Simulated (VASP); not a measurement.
# YS (Fm-3m) in VASP: single point with PBEsol

Aim: the single point of YS with PBEsol.

Everything below comes from runs of VASP 6.6.1. Logs are shortened: lines on timing, memory, paths and dates and some standing lists are left out, and cuts for length are marked.

## (1) The cell of the first run

The structure is cubic, space group Fm-3m (No. 225). Conventional cell: a = 5.487 Å, b = 5.487 Å, c = 5.487 Å, α = 90.00°, β = 90.00°, γ = 90.00°. Within 3.6 Å of Y (site symmetry m-3m) lie 6 S at 2.74 Å. Within 3.6 Å of S (site symmetry m-3m) lie 6 Y at 2.74 Å.

## (2) Single point, PBEsol, collinear spin

Input file INCAR:

```
SYSTEM = YS
PREC = Accurate
ENCUT = 500
EDIFF = 1E-6
ISMEAR = 0
SIGMA = 0.1
LREAL = .FALSE.
LASPH = .TRUE.
NELM = 200
ALGO = Normal
ISIF = 2
LWAVE = .FALSE.
LCHARG = .FALSE.
ISPIN = 2
MAGMOM = 1 0
LORBIT = 11
LMAXMIX = 4
GGA = PS
NBANDS = 20
GGA_COMPAT = .FALSE.
```

Input file KPOINTS:

```
regular mesh
0
G
  6 6 6
  0 0 0
```

Input file POSCAR:

```
YS
1.0
    0.0000000000      2.7436500000      2.7436500000
    2.7436500000      0.0000000000      2.7436500000
    2.7436500000      2.7436500000      0.0000000000
Y S
1 1
Direct
    0.5000000000      0.5000000000      0.5000000000
    0.0000000000      0.0000000000      0.0000000000
```

Potentials or basis: VASP PAW PBE potentials, release 64 (Y_sv, S).

Run with:

```console
cat potpaw_PBE.64/Y_sv/POTCAR potpaw_PBE.64/S/POTCAR > POTCAR
mpirun -np 1 vasp_std > vasp.out
```

OUTCAR:

```text
SYSTEM = YS
   PREC = Accurate
   ENCUT = 500
   EDIFF = 1E-6
   ISMEAR = 0
   LREAL = .FALSE.
   LASPH = .TRUE.
   NELM = 200
   ISIF = 2
   ISPIN = 2
   LORBIT = 11
   GGA = PS

 ion  position               nearest neighbor table
   1  0.500  0.500  0.500-   2 2.74   2 2.74   2 2.74   2 2.74   2 2.74   2 2.74
   2  0.000  0.000  0.000-   1 2.74   1 2.74   1 2.74   1 2.74   1 2.74   1 2.74

  LATTYP: Found a face centered cubic cell.
 ALAT       =     5.4873000000

  Lattice vectors:

 A1 = (   0.0000000000,   2.7436500000,   2.7436500000)
 A2 = (   2.7436500000,   0.0000000000,   2.7436500000)
 A3 = (   2.7436500000,   2.7436500000,   0.0000000000)

Analysis of symmetry for initial positions (statically):
=====================================================================
 Subroutine PRICEL returns:
 Original cell was already a primitive cell.

 Routine SETGRP: Setting up the symmetry group for a
 face centered cubic supercell.

 Subroutine GETGRP returns: Found 48 space group operations
 (whereof 48 operations were pure point group operations)
 out of a pool of 48 trial point group operations.

The static configuration has the point symmetry O_h .

Analysis of symmetry for dynamics (positions and initial velocities):
=====================================================================
 Subroutine PRICEL returns:
 Original cell was already a primitive cell.

 Routine SETGRP: Setting up the symmetry group for a
 face centered cubic supercell.

 Subroutine GETGRP returns: Found 48 space group operations
 (whereof 48 operations were pure point group operations)
 out of a pool of 48 trial point group operations.

The dynamic configuration has the point symmetry O_h .

Analysis of structural, dynamic, and magnetic symmetry:
=====================================================================
 Subroutine PRICEL returns:
 Original cell was already a primitive cell.

 Routine SETGRP: Setting up the symmetry group for a
 face centered cubic supercell.

 Subroutine GETGRP returns: Found 48 space group operations
 (whereof 48 operations were pure point group operations)
 out of a pool of 48 trial point group operations.

The overall configuration has the point symmetry O_h .

 Subroutine INISYM returns: Found 48 space group operations
 (whereof 48 operations are pure point group operations),
 and found     1 'primitive' translations

[... 109 lines left out ...]
   LORBIT       =     11    0 simple, 1 ext, 2 COOP (PROOUT), +10 PAW based schemes
   GGA     = PS    functional components
   LHFCALC =     F    Hartree Fock is set to
   AEXX    =    0.0000 exact exchange contribution
   IVDW    =     0    specifies the selected vdW correction
   LEPSILON=     F    determine dielectric tensor
   LRPA    =     F    only Hartree local field effects (RPA)
 spin polarized calculation
 Gauss-broadening in eV      SIGMA  =   0.10
  energy-cutoff  :      500.00
  volume of cell :       41.31
 maximum number of plane-waves:      1067
   NGX = 15   NGY = 15   NGZ = 15

 number of electron      16.9999999 magnetization      -0.0002245

 number of electron      16.9999999 magnetization       0.0001177

 Free energy of the ion-electron system (eV)
  ---------------------------------------------------
  ext. energy  EPLUGINS =         0.00000000
  ---------------------------------------------------
  free energy    TOTEN  =       -15.50067954 eV

  energy without entropy =      -15.49899505  energy(sigma->0) =      -15.49983729

 E-fermi :   6.8312     XC(G=0): -10.6851

 val. band max:        6.7837514662   @ k =   0.1667   0.0000   0.0000
 cond. band min:       7.0676185612   @ k =   0.1667   0.0000   0.0000
 fundamental gap:      0.2838670950
 Fermi energy:         6.8312260955

 spin component 1

 k-point     1 :       0.0000    0.0000    0.0000
  band No.  band energies     occupation
      1     -36.5267      1.00000
      2     -16.4841      1.00000
      3     -16.4841      1.00000
      4     -16.4841      1.00000
      5      -8.3525      1.00000
      6       3.3514      1.00000
[... 344 lines left out ...]
      6       1.3352      1.00000
[... 12 lines left out ...]
     19      18.2822      0.00000
     20      19.2084      0.00000
 Fermi energy:         6.8312260955

 spin component 2

 k-point     1 :       0.0000    0.0000    0.0000
  band No.  band energies     occupation
      1     -36.5265      1.00000
      2     -16.4839      1.00000
      3     -16.4839      1.00000
      4     -16.4839      1.00000
      5      -8.3525      1.00000
      6       3.3514      1.00000
[... 357 lines left out ...]
     19      18.2822      0.00000
     20      19.2084      0.00000

------------------------ aborting loop because EDIFF is reached ----------------------------------------

  FORCE on cell =-STRESS in cart. coord.  units (eV):
  Direction    XX          YY          ZZ          XY          YZ          ZX
  --------------------------------------------------------------------------------------
  -------------------------------------------------------------------------------------
  Total       -0.4199878     -0.4199878     -0.4199878      0.0000000      0.0000000      0.0000000
  in kB      -16.2903782    -16.2903782    -16.2903782      0.0000000      0.0000000      0.0000000
  external PRESSURE =     -16.2903782 kB  Pullay stress =       0.0000000 kB

 VOLUME and BASIS-vectors are now :
 -----------------------------------------------------------------------------
  energy-cutoff  :      500.00
  volume of cell :       41.31
      direct lattice vectors                 reciprocal lattice vectors
     0.000000000  2.743650000  2.743650000    -0.182238988  0.182238988  0.182238988
     2.743650000  0.000000000  2.743650000     0.182238988 -0.182238988  0.182238988
     2.743650000  2.743650000  0.000000000     0.182238988  0.182238988 -0.182238988

 POSITION                                       TOTAL-FORCE (eV/Angst)
 -----------------------------------------------------------------------------------
      2.74365      2.74365      2.74365        -0.000000      0.000000     -0.000000
      0.00000      0.00000      0.00000         0.000000     -0.000000      0.000000
 -----------------------------------------------------------------------------------
    total drift:                                0.000000      0.000000      0.000000

  FREE ENERGIE OF THE ION-ELECTRON SYSTEM (eV)
  ---------------------------------------------------
  free  energy   TOTEN  =       -15.5006795375 eV

  energy  without entropy=      -15.4989950492  energy(sigma->0) =      -15.49983729

 total charge

# of ion       s       p       d       f       tot
--------------------------------------------------
    1        2.150   6.328   1.137   0.065   9.679
    2        1.306   2.451   0.000   0.000   3.757
--------------------------------------------------
tot          3.456   8.779   1.137   0.065  13.437

 magnetization (x)

# of ion       s       p       d       f       tot
--------------------------------------------------
    1        0.000  -0.000   0.000  -0.000   0.000
    2        0.000   0.000   0.000   0.000   0.000
--------------------------------------------------
tot          0.000  -0.000   0.000  -0.000   0.000
```

OSZICAR:

```text
N       E                     dE             d eps       ncg     rms          rms(c)
DAV:   1     0.645456666655E+02    0.64546E+02   -0.74030E+03  1280   0.771E+02
DAV:   2    -0.117118413139E+02   -0.76258E+02   -0.72180E+02  1588   0.197E+02
DAV:   3    -0.160021449240E+02   -0.42903E+01   -0.42272E+01  1912   0.330E+01
DAV:   4    -0.161182911749E+02   -0.11615E+00   -0.11606E+00  1552   0.483E+00
DAV:   5    -0.161204135060E+02   -0.21223E-02   -0.21222E-02  1612   0.579E-01    0.271E+01
DAV:   6    -0.155576243398E+02    0.56279E+00   -0.46444E-01  1464   0.499E+00    0.196E+01
DAV:   7    -0.154862070831E+02    0.71417E-01   -0.24803E-01  1760   0.322E+00    0.781E+00
DAV:   8    -0.154984979860E+02   -0.12291E-01   -0.87004E-02  1476   0.169E+00    0.319E+00
DAV:   9    -0.154997683135E+02   -0.12703E-02   -0.89308E-03  1480   0.591E-01    0.655E-01
DAV:  10    -0.155006491970E+02   -0.88088E-03   -0.16215E-03  1516   0.243E-01    0.301E-01
DAV:  11    -0.155006739510E+02   -0.24754E-04   -0.35182E-04  1472   0.109E-01    0.133E-01
DAV:  12    -0.155006809163E+02   -0.69653E-05   -0.23242E-05  1804   0.317E-02    0.367E-02
DAV:  13    -0.155006796852E+02    0.12310E-05   -0.68183E-06  1580   0.138E-02    0.200E-02
DAV:  14    -0.155006795375E+02    0.14769E-06   -0.12310E-06  1272   0.662E-03
   1 F= -.15500680E+02 E0= -.15499837E+02  d E =-.168449E-02  mag=     0.0000
```

Wall time 19 s (1 thread of Intel Xeon 8481C, shared host); peak memory 0.19 GiB.

Results:

```
Free energy                                           : -15.5007 eV
Pressure                                              : -1.6 GPa
Net moment                                            : 0.00 μB per cell
Valence electrons inside the program's atomic spheres : Y 9.68; S 3.76
```

Caveat: the PAW data sets were made with another functional, which shifts forces and pressure a little.
